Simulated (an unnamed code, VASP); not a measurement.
## Cross-check of BP between VASP and the unnamed code

Aim: how closely do two programs agree when they are given the same cell, functional and k mesh? The cell is taken from a series of runs on this material, whose earlier steps may have relaxed, scaled, displaced or heated it; both programs get it as it stands.

Program: the unnamed code. Level of theory: plane waves, with VASP 6.6.1 beside it; PBE. Results are calculated unless marked as measured.

### Step 1. Set-up

It takes space group I-4m2 (No. 119, tetragonal). The conventional cell has a = 3.087 Å, b = 3.087 Å, c = 4.627 Å, α = 90.00°, β = 90.00°, γ = 90.00°. Nearest to B lie 4 P at 1.93 Å. P has 4 B at 1.93 Å nearest. Farther neighbours are not listed.

As a file:

```cif
data_structure
_symmetry_space_group_name_H-M 'I-4m2'
_symmetry_Int_Tables_number 119
_cell_length_a 3.0874
_cell_length_b 3.0874
_cell_length_c 4.6273
_cell_angle_alpha 90.000
_cell_angle_beta 90.000
_cell_angle_gamma 90.000
_cell_volume 44.11
loop_
_atom_site_label
_atom_site_type_symbol
_atom_site_symmetry_multiplicity
_atom_site_Wyckoff_symbol
_atom_site_fract_x
_atom_site_fract_y
_atom_site_fract_z
_atom_site_occupancy
B1 B 2 a 0.00000 0.00000 0.00000 1
P1 P 2 c 0.00000 0.50000 0.25000 1
```

### Step 2. VASP: zone-centre phonons, PBE, pair 1

Second derivatives magnify differences that forces hide, and they need a tight electronic threshold.

Lines of VASP's logs that name or quote its potential files are left out.

File INCAR:

```
SYSTEM = BP
PREC = Accurate
ENCUT = 500
EDIFF = 1E-08
NELM = 120
ISMEAR = 0
SIGMA = 0.01
LREAL = .FALSE.
ALGO = Normal
GGA = PE
NBANDS = 10
LORBIT = 11
LWAVE = .FALSE.
LCHARG = .FALSE.
ISIF = 2
IBRION = 8
LEPSILON = .TRUE.
LASPH = .TRUE.
GGA_COMPAT = .FALSE.
EFERMI = MIDGAP
KPAR = 2
```

File POSCAR:

```
BP
1.0
    0.0000000000      2.1831412483      2.3136655105
    2.1831412483      0.0000000000      2.3136655105
    2.1831412483      2.1831412483      0.0000000000
B P
1 1
Direct
    0.0000000000      0.0000000000      0.0000000000
    0.7500000000      0.7500000000      0.7500000000
```

File KPOINTS:

```
Automatic mesh
0
Gamma
12 12 12
0 0 0
```

Potentials, in the order of the species: B and P (PBE family, release 64).

Run with:

```
$ mpirun -np 2 vasp_std
```

Numbers of over 12 decimals in the logs are rounded to 6 here.

Log:

```text
[banner, memory and clock lines left out]
running    2 mpi-ranks, on    1 nodes
 distrk:  each k-point on    1 cores,    2 groups
 distr:  one band on    1 cores,    1 groups

 POSCAR found type information on POSCAR B P
 POSCAR found :  2 types and       2 ions
 LDA part: xc-table for (Slater+PW92), standard interpolation
 POSCAR, INCAR and KPOINTS ok, starting setup
 FFT: planning ... GRIDC
 FFT: planning ... GRID_SOFT
 FFT: planning ... GRID
 WAVECAR not read
 entering main loop
       N       E                     dE             d eps       ncg     rms          rms(c)
DAV:   1     0.856412431137E+01    0.85641E+01   -0.39674E+03  3260   0.703E+02
DAV:   2    -0.131480204717E+02   -0.21712E+02   -0.20711E+02  4460   0.112E+02
DAV:   3    -0.136639714477E+02   -0.51595E+00   -0.51504E+00  3970   0.159E+01
DAV:   4    -0.136658547039E+02   -0.18833E-02   -0.18830E-02  3998   0.111E+00
DAV:   5    -0.136658628566E+02   -0.81527E-05   -0.81526E-05  3962   0.687E-02    0.782E+00
DAV:   6    -0.129516740336E+02    0.71419E+00   -0.16179E+00  3626   0.612E+00    0.422E+00
DAV:   7    -0.128433825210E+02    0.10829E+00   -0.29715E-01  4304   0.292E+00    0.139E+00
DAV:   8    -0.128348178883E+02    0.85646E-02   -0.30615E-02  3670   0.105E+00    0.230E-01
DAV:   9    -0.128351203198E+02   -0.30243E-03   -0.64836E-04  3748   0.192E-01    0.142E-01
DAV:  10    -0.128353069810E+02   -0.18666E-03   -0.27363E-04  3790   0.109E-01    0.310E-02
DAV:  11    -0.128353150065E+02   -0.80255E-05   -0.88777E-06  4180   0.213E-02    0.341E-02
DAV:  12    -0.128353159523E+02   -0.94580E-06   -0.37729E-06  3652   0.107E-02    0.105E-02
DAV:  13    -0.128353158677E+02    0.84600E-07   -0.85474E-08  4040   0.209E-03    0.529E-03
DAV:  14    -0.128353159258E+02   -0.58058E-07   -0.27650E-08  3542   0.991E-04    0.175E-04
DAV:  15    -0.128353159133E+02    0.12484E-07   -0.18817E-09  1810   0.290E-04    0.720E-04
DAV:  16    -0.128353159134E+02   -0.12142E-09   -0.42366E-10  1724   0.114E-04
   1 F= -.12835316E+02 E0= -.12835316E+02  d E =0.000000E+00
 Linear response reoptimize wavefunctions to high precision
DAV:   1    -0.128353159132E+02    0.24761E-09   -0.44059E-11  2016   0.395E-05
DAV:   2    -0.128353159132E+02   -0.14097E-10   -0.20711E-12  1704   0.107E-05
 Linear response G [H, r] |phi>, progress :
  Direction:   1
       N       E                     dE             d eps       ncg     rms
RMM:   1    -0.409900879753E+02   -0.40990E+02   -0.60383E+01  8241   0.442E+01
RMM:   2    -0.315124661258E+02    0.94776E+01   -0.25440E+00  5323   0.109E+01
RMM:   3    -0.314966687245E+02    0.15797E-01   -0.34029E-02  5625   0.113E+00
RMM:   4    -0.314963116626E+02    0.35706E-03   -0.23592E-04  5816   0.138E-01
RMM:   5    -0.314963231367E+02   -0.11474E-04    0.16716E-07  5789   0.177E-02
RMM:   6    -0.314963242083E+02   -0.10716E-05   -0.18757E-06  5955   0.257E-03
RMM:   7    -0.314963242043E+02    0.40201E-08   -0.23832E-06  5686   0.393E-04
RMM:   8    -0.314963240097E+02    0.19457E-06    0.77621E-08  4861   0.720E-05
RMM:   9    -0.314963235841E+02    0.42561E-06    0.40392E-06  3969   0.362E-05
RMM:  10    -0.314963235205E+02    0.63617E-07    0.56010E-06  3623   0.355E-05
RMM:  11    -0.314963236650E+02   -0.14454E-06    0.43110E-06  3177   0.356E-05
RMM:  12    -0.314963238231E+02   -0.15805E-06    0.43510E-06  2599   0.356E-05
 Linear response G [H, r] |phi>, progress :
  Direction:   2
       N       E                     dE             d eps       ncg     rms
RMM:   1    -0.322977216563E+02   -0.32298E+02   -0.97534E+00  8176   0.417E+01
RMM:   2    -0.267129458582E+02    0.55848E+01   -0.19105E+00  5294   0.968E+00
RMM:   3    -0.267065287006E+02    0.64172E-02   -0.26553E-02  5606   0.101E+00
RMM:   4    -0.267064208512E+02    0.10785E-03   -0.24709E-04  5815   0.125E-01
RMM:   5    -0.267064258848E+02   -0.50336E-05   -0.17051E-06  5808   0.162E-02
RMM:   6    -0.267064264579E+02   -0.57310E-06    0.35396E-07  5952   0.237E-03
RMM:   7    -0.267064264672E+02   -0.93334E-08    0.71666E-07  5652   0.360E-04
RMM:   8    -0.267064264980E+02   -0.30745E-07    0.86297E-07  4880   0.668E-05
RMM:   9    -0.267064265050E+02   -0.70282E-08    0.51011E-07  4186   0.340E-05
RMM:  10    -0.267064264886E+02    0.16387E-07    0.59271E-07  3716   0.334E-05
RMM:  11    -0.267064264895E+02   -0.87456E-09    0.55364E-07  3172   0.334E-05
RMM:  12    -0.267064264880E+02    0.14793E-08   -0.65266E-08  2602   0.334E-05
 Linear response G [H, r] |phi>, progress :
  Direction:   3
       N       E                     dE             d eps       ncg     rms
RMM:   1    -0.352763031758E+02   -0.35276E+02   -0.34253E+01  8126   0.418E+01
RMM:   2    -0.290895565810E+02    0.61867E+01   -0.20567E+00  5277   0.972E+00
RMM:   3    -0.290756294940E+02    0.13927E-01   -0.30058E-02  5531   0.102E+00
RMM:   4    -0.290752199935E+02    0.40950E-03   -0.30347E-04  5700   0.125E-01
RMM:   5    -0.290752201663E+02   -0.17278E-06   -0.74596E-06  5705   0.163E-02
[...]
RMM:   1    -0.542939196515E+00   -0.54294E+00   -0.25060E+00  7356   0.296E+00
RMM:   2    -0.562536032538E+00   -0.19597E-01   -0.51311E-03  5316   0.438E-01
RMM:   3    -0.562573967817E+00   -0.37935E-04   -0.36055E-05  5447   0.355E-02
RMM:   4    -0.562574248376E+00   -0.28056E-06   -0.34422E-07  5498   0.382E-03
[...]
RMM:   1    -0.542942155456E+00   -0.54294E+00   -0.25060E+00 12707   0.296E+00
RMM:   2    -0.562536230289E+00   -0.19594E-01   -0.51330E-03  9147   0.438E-01    0.124E+00
RMM:   3    -0.551858209735E+00    0.10678E-01   -0.60337E-03  9283   0.458E-01    0.709E-01
RMM:   4    -0.570161232999E+00   -0.18303E-01   -0.65136E-03  9204   0.491E-01    0.119E-01
RMM:   5    -0.575752021405E+00   -0.55908E-02   -0.16635E-04  9308   0.911E-02    0.196E-02
RMM:   6    -0.575856028883E+00   -0.10401E-03   -0.23596E-06  9664   0.118E-02    0.958E-03
RMM:   7    -0.576053306339E+00   -0.19728E-03   -0.11612E-06  9386   0.830E-03    0.681E-04
RMM:   8    -0.576065846370E+00   -0.12540E-04   -0.27555E-08  9873   0.113E-03    0.242E-04
RMM:   9    -0.576067394886E+00   -0.15485E-05   -0.18847E-09  9876   0.332E-04    0.661E-05
RMM:  10    -0.576067664989E+00   -0.27010E-06   -0.11050E-10  8557   0.914E-05    0.718E-06
 change of polarisation eV/A/(eV/A) component  3 :     0.370     0.084     1.082
 dielectric tensor                  component  3 :     3.035     0.689     9.877
 Linear response DOF=           4
 Linear response progress:
  Degree of freedom:   1/  4
       N       E                     dE             d eps       ncg     rms          rms(c)
RMM:   1    -0.469109599204E-01   -0.46911E-01   -0.90644E-03 23844   0.116E+00
RMM:   2    -0.431360563065E-01    0.37749E-02   -0.11656E-03 14949   0.240E-01    0.153E-01
RMM:   3    -0.431133725302E-01    0.22684E-04   -0.23554E-04 15588   0.920E-02    0.802E-02
RMM:   4    -0.435503000560E-01   -0.43693E-03   -0.22384E-04 15079   0.878E-02    0.979E-03
RMM:   5    -0.435236743731E-01    0.26626E-04   -0.19713E-06 16202   0.121E-02    0.129E-03
RMM:   6    -0.435243198711E-01   -0.64550E-06   -0.49329E-08 16169   0.160E-03    0.533E-04
RMM:   7    -0.435222944346E-01    0.20254E-05   -0.50678E-09 16446   0.521E-04    0.129E-04
RMM:   8    -0.435225641937E-01   -0.26976E-06   -0.88775E-10 16700   0.118E-04    0.355E-05
RMM:   9    -0.435224609873E-01    0.10321E-06   -0.59764E-11 16932   0.427E-05    0.607E-06
RMM:  10    -0.435224744729E-01   -0.13486E-07    0.29490E-10 17108   0.854E-06    0.136E-06
RMM:  11    -0.435224655745E-01    0.88984E-08    0.10556E-09 15354   0.267E-06    0.231E-07
 first order change of Fermi-energy   0.26280E-04
 force on displaced ion       1 direction 1 : -21.152  -0.000   0.000
 Born effective charge ion    1 direction 1 :  -0.699   0.000   0.000
 Linear response progress:
  Degree of freedom:   2/  4
       N       E                     dE             d eps       ncg     rms          rms(c)
RMM:   1    -0.469947922368E-01   -0.46995E-01   -0.33713E-03 13663   0.118E+00
RMM:   2    -0.433477207029E-01    0.36471E-02   -0.12047E-03  8875   0.246E-01    0.162E-01
RMM:   3    -0.432902289498E-01    0.57492E-04   -0.28814E-04  9031   0.100E-01    0.849E-02
RMM:   4    -0.437402156566E-01   -0.44999E-03   -0.27053E-04  8768   0.945E-02    0.103E-02
RMM:   5    -0.437074503996E-01    0.32765E-04   -0.22370E-06  9401   0.130E-02    0.119E-03
RMM:   6    -0.437100987524E-01   -0.26484E-05   -0.54247E-08  9418   0.152E-03    0.687E-04
RMM:   7    -0.437083994245E-01    0.16993E-05   -0.34748E-09  9558   0.514E-04    0.108E-04
RMM:   8    -0.437090610393E-01   -0.66161E-06   -0.73756E-10  9684   0.127E-04    0.379E-05
RMM:   9    -0.437088041076E-01    0.25693E-06    0.15980E-09  9885   0.467E-05    0.495E-06
RMM:  10    -0.437087923450E-01    0.11763E-07   -0.42092E-09 10010   0.887E-06    0.198E-06
RMM:  11    -0.437087963855E-01   -0.40405E-08   -0.16466E-09  8965   0.258E-06    0.342E-07
 first order change of Fermi-energy   0.40393E+01
 force on displaced ion       1 direction 3 :  -0.000  -0.000 -21.181
 Born effective charge ion    1 direction 3 :   0.000   0.000  -0.641
 Linear response progress:
  Degree of freedom:   3/  4
       N       E                     dE             d eps       ncg     rms          rms(c)
RMM:   1    -0.431749775017E-01   -0.43175E-01   -0.15429E-03 22591   0.141E+00
RMM:   2    -0.401786854606E-01    0.29963E-02   -0.85416E-04 14754   0.220E-01    0.147E-01
RMM:   3    -0.402114636846E-01   -0.32778E-04   -0.22681E-05 15700   0.368E-02    0.848E-02
RMM:   4    -0.404987362576E-01   -0.28727E-03   -0.23749E-05 15464   0.389E-02    0.879E-03
RMM:   5    -0.404618897033E-01    0.36847E-04   -0.11437E-06 16399   0.674E-03    0.417E-03
RMM:   6    -0.404556010017E-01    0.62887E-05   -0.86450E-09 16277   0.905E-04    0.266E-03
RMM:   7    -0.404540048933E-01    0.15961E-05   -0.57358E-09 16104   0.764E-04    0.876E-05
RMM:   8    -0.404532055256E-01    0.79937E-06   -0.64707E-10 16727   0.104E-04    0.370E-05
RMM:   9    -0.404531812531E-01    0.24273E-07   -0.30439E-09 16675   0.397E-05    0.189E-05
RMM:  10    -0.404532022652E-01   -0.21012E-07    0.10435E-10 17167   0.938E-06    0.960E-06
RMM:  11    -0.404531975415E-01    0.47238E-08    0.80639E-09 15542   0.308E-06    0.309E-07
 first order change of Fermi-energy   0.12324E-05
 force on displaced ion       2 direction 1 : -21.152  -0.000   0.000
 Born effective charge ion    2 direction 1 :   0.695   0.000   0.000
 Linear response progress:
  Degree of freedom:   4/  4
       N       E                     dE             d eps       ncg     rms          rms(c)
RMM:   1    -0.440413120339E-01   -0.44041E-01    0.36731E-03 12885   0.144E+00
RMM:   2    -0.411657175165E-01    0.28756E-02   -0.85830E-04  8698   0.222E-01    0.160E-01
RMM:   3    -0.412485620959E-01   -0.82845E-04   -0.33487E-05  9186   0.419E-02    0.907E-02
RMM:   4    -0.416118456463E-01   -0.36328E-03   -0.35174E-05  9006   0.429E-02    0.985E-03
RMM:   5    -0.415708271892E-01    0.41018E-04   -0.19281E-06  9461   0.883E-03    0.459E-03
RMM:   6    -0.415663987581E-01    0.44284E-05   -0.98965E-09  9502   0.102E-03    0.331E-03
RMM:   7    -0.415649233206E-01    0.14754E-05   -0.17725E-08  9409   0.855E-04    0.182E-04
RMM:   8    -0.415639668122E-01    0.95651E-06    0.19876E-09  9641   0.136E-04    0.414E-05
RMM:   9    -0.415637513650E-01    0.21545E-06    0.74617E-09  9694   0.522E-05    0.106E-05
RMM:  10    -0.415637658049E-01   -0.14440E-07    0.89789E-09 10076   0.102E-05    0.128E-05
RMM:  11    -0.415637629641E-01    0.28408E-08    0.31299E-09  8940   0.358E-06    0.699E-07
 first order change of Fermi-energy  -0.40387E+01
 force on displaced ion       2 direction 3 :   0.000   0.000 -21.184
 Born effective charge ion    2 direction 3 :   0.000   0.000   0.639
 Born effective charges drift removed
 Linear response finished
```

OUTCAR, selected parts (step 2):

```text
ion  position               nearest neighbor table
   1  0.000  0.000  0.000-   2 1.93   2 1.93   2 1.93   2 1.93
   2  0.750  0.750  0.750-   1 1.93   1 1.93   1 1.93   1 1.93

  LATTYP: Found a body centered tetragonal cell.
 ALAT       =     3.0874279619
 C/A-ratio  =     1.4987656645

 Subroutine GETGRP returns: Found  8 space group operations
 (whereof  8 operations were pure point group operations)

The static configuration has the point symmetry D_2d.

 Found    163 irreducible k-points:

   k-points           NKPTS =    163   k-points in BZ     NKDIM =    163   number of bands    NBANDS=     10

   dimension x,y,z NGX =    24 NGY =   24 NGZ =   24
   dimension x,y,z NGXF=    48 NGYF=   48 NGZF=   48

   ENCUT  =  500.0 eV  36.75 Ry    6.06 a.u.   5.80  5.80  5.63*2*pi/ulx,y,z

   NELECT =       8.0000    total number of electrons

 k-points in reciprocal lattice and weights: Automatic mesh
   0.00000000  0.00000000  0.00000000       0.001
   0.08333333 -0.00000000  0.00000000       0.005
   0.16666667  0.00000000  0.00000000       0.005
   0.25000000 -0.00000000  0.00000000       0.005
   0.33333333 -0.00000000  0.00000000       0.005
   0.41666667 -0.00000000  0.00000000       0.005
   0.50000000 -0.00000000  0.00000000       0.002
   0.08333333  0.08333333  0.00000000       0.001
   0.16666667  0.08333333  0.00000000       0.005
[...]
-0.33333333  0.16666667  0.50000000       0.002
  -0.25000000  0.25000000  0.50000000       0.001

 average (electrostatic) potential at core
       1 -23.9659       2 -80.6130

  Total        2.3849729      2.3849729     -0.0393931      0.0000000     -0.0000000      0.0000000
  in kB      173.2605933    173.2605933     -2.8617812      0.0000000     -0.0000000      0.0000000
  external PRESSURE =     114.5531351 kB  Pullay stress =       0.0000000 kB

  energy-cutoff  :      500.00
  volume of cell :       22.05
      direct lattice vectors                 reciprocal lattice vectors
     0.000000000  2.183141248  2.313665510    -0.229027783  0.229027783  0.216107297
     2.183141248  0.000000000  2.313665510     0.229027783 -0.229027783  0.216107297
     2.183141248  2.183141248  0.000000000     0.229027783  0.229027783 -0.216107297

 POSITION                                       TOTAL-FORCE (eV/Angst)
 -----------------------------------------------------------------------------------
      0.00000      0.00000      0.00000         0.000000      0.000000     -0.000000
      3.27471      3.27471      3.47050        -0.000000     -0.000000      0.000000
 -----------------------------------------------------------------------------------
    total drift:                                0.000000      0.000000     -0.000000

 MACROSCOPIC STATIC DIELECTRIC TENSOR (including local field effects in DFT)
 ------------------------------------------------------
           8.973210     0.000000     0.000000
           0.000000     8.973210     0.000000
          -0.000000    -0.000000     9.877464
 ------------------------------------------------------

 PIEZOELECTRIC TENSOR (including local field effects)  for field in x, y, z        (C/m^2)
          XX          YY          ZZ          XY          YZ          ZX
  --------------------------------------------------------------------------------
  x    -0.00000     0.00000    -0.00000     0.00000    -0.22251     0.00000
  y     0.00000    -0.00000    -0.00000     0.00000     0.00000    -0.22251
  z     0.00000     0.00000     0.00000    -0.15241     0.00000     0.00000

 BORN EFFECTIVE CHARGES (including local field effects) (in |e|, cummulative output)
 ---------------------------------------------------------------------------------
 ion    1
    1    -0.69620     0.00000     0.00000
    2     0.00000    -0.69620     0.00000
    3     0.00000     0.00000    -0.64013
 ion    2
    1     0.69620     0.00000     0.00000
    2     0.00000     0.69620     0.00000
    3     0.00000     0.00000     0.64013

 Eigenvectors and eigenvalues of the dynamical matrix
 ----------------------------------------------------

   1 f  =   25.416247 THz   159.694990 2PiTHz  847.794747 cm-1   105.113105 meV
             X         Y         Z           dx          dy          dz
      0.000000  0.000000  0.000000     0.000000    0.000000    0.860953
      3.274712  3.274712  3.470498     0.000000    0.000000   -0.508685

   2 f  =   25.398527 THz   159.583649 2PiTHz  847.203656 cm-1   105.039819 meV
             X         Y         Z           dx          dy          dz
      0.000000  0.000000  0.000000     0.000000    0.860971    0.000000
      3.274712  3.274712  3.470498    -0.000000   -0.508654    0.000000

   3 f  =   25.398527 THz   159.583649 2PiTHz  847.203656 cm-1   105.039819 meV
             X         Y         Z           dx          dy          dz
      0.000000  0.000000  0.000000     0.860971   -0.000000    0.000000
      3.274712  3.274712  3.470498    -0.508654    0.000000    0.000000

   4 f/i=    0.000013 THz     0.000081 2PiTHz    0.000429 cm-1     0.000053 meV
             X         Y         Z           dx          dy          dz
      0.000000  0.000000  0.000000     0.146329   -0.487151    0.000000
      3.274712  3.274712  3.470498     0.247684   -0.824575    0.000000

   5 f/i=    0.000013 THz     0.000081 2PiTHz    0.000429 cm-1     0.000053 meV
             X         Y         Z           dx          dy          dz
      0.000000  0.000000  0.000000     0.487151    0.146329    0.000000
      3.274712  3.274712  3.470498     0.824575    0.247684    0.000000

   6 f/i=    0.000909 THz     0.005709 2PiTHz    0.030310 cm-1     0.003758 meV
             X         Y         Z           dx          dy          dz
      0.000000  0.000000  0.000000     0.000000    0.000000   -0.508685
      3.274712  3.274712  3.470498     0.000000    0.000000   -0.860953

 MACROSCOPIC STATIC DIELECTRIC TENSOR IONIC CONTRIBUTION
 ------------------------------------------------------
           0.188013    -0.000000     0.000000
          -0.000000     0.188013     0.000000
           0.000000     0.000000     0.158718
 ------------------------------------------------------

 ELASTIC MODULI CONTR FROM IONIC RELAXATION (kBar)
 Direction    XX          YY          ZZ          XY          YZ          ZX
 --------------------------------------------------------------------------------
 XX           0.0000      0.0000      0.0000      0.0000      0.0000      0.0000
 YY           0.0000      0.0000      0.0000      0.0000      0.0000      0.0000
 ZZ           0.0000      0.0000      0.0000      0.0000      0.0000      0.0000
 XY           0.0000      0.0000      0.0000   -289.7901      0.0000      0.0000
 YZ           0.0000      0.0000      0.0000      0.0000   -320.2297      0.0000
 ZX           0.0000      0.0000      0.0000      0.0000      0.0000   -314.0961
 --------------------------------------------------------------------------------

 PIEZOELECTRIC TENSOR IONIC CONTR  for field in x, y, z        (C/m^2)
          XX          YY          ZZ          XY          YZ          ZX
  --------------------------------------------------------------------------------
  x     0.00000     0.00000     0.00000     0.00000     0.23089    -0.00000
  y     0.00000     0.00000     0.00000     0.00000    -0.00000     0.22866
  z     0.00000     0.00000     0.00000     0.20180     0.00000     0.00000
```

(Continued in part 2 of 2.)

[Lines on the potential files, build, host, timing and source positions are cut from VASP's logs without a mark.]

[Logs are printed without paths, hosts, clocks, repeated set-up lines and the standing remarks that a program may print on its own settings, such as how far it seeks lower states.]

[Hosts, paths, dates, database ids (printed as entryN), source tags and the programs' standing remarks are cut or masked in the printed files.]

[VASP runs that did not converge can be left out without a line of their own.]
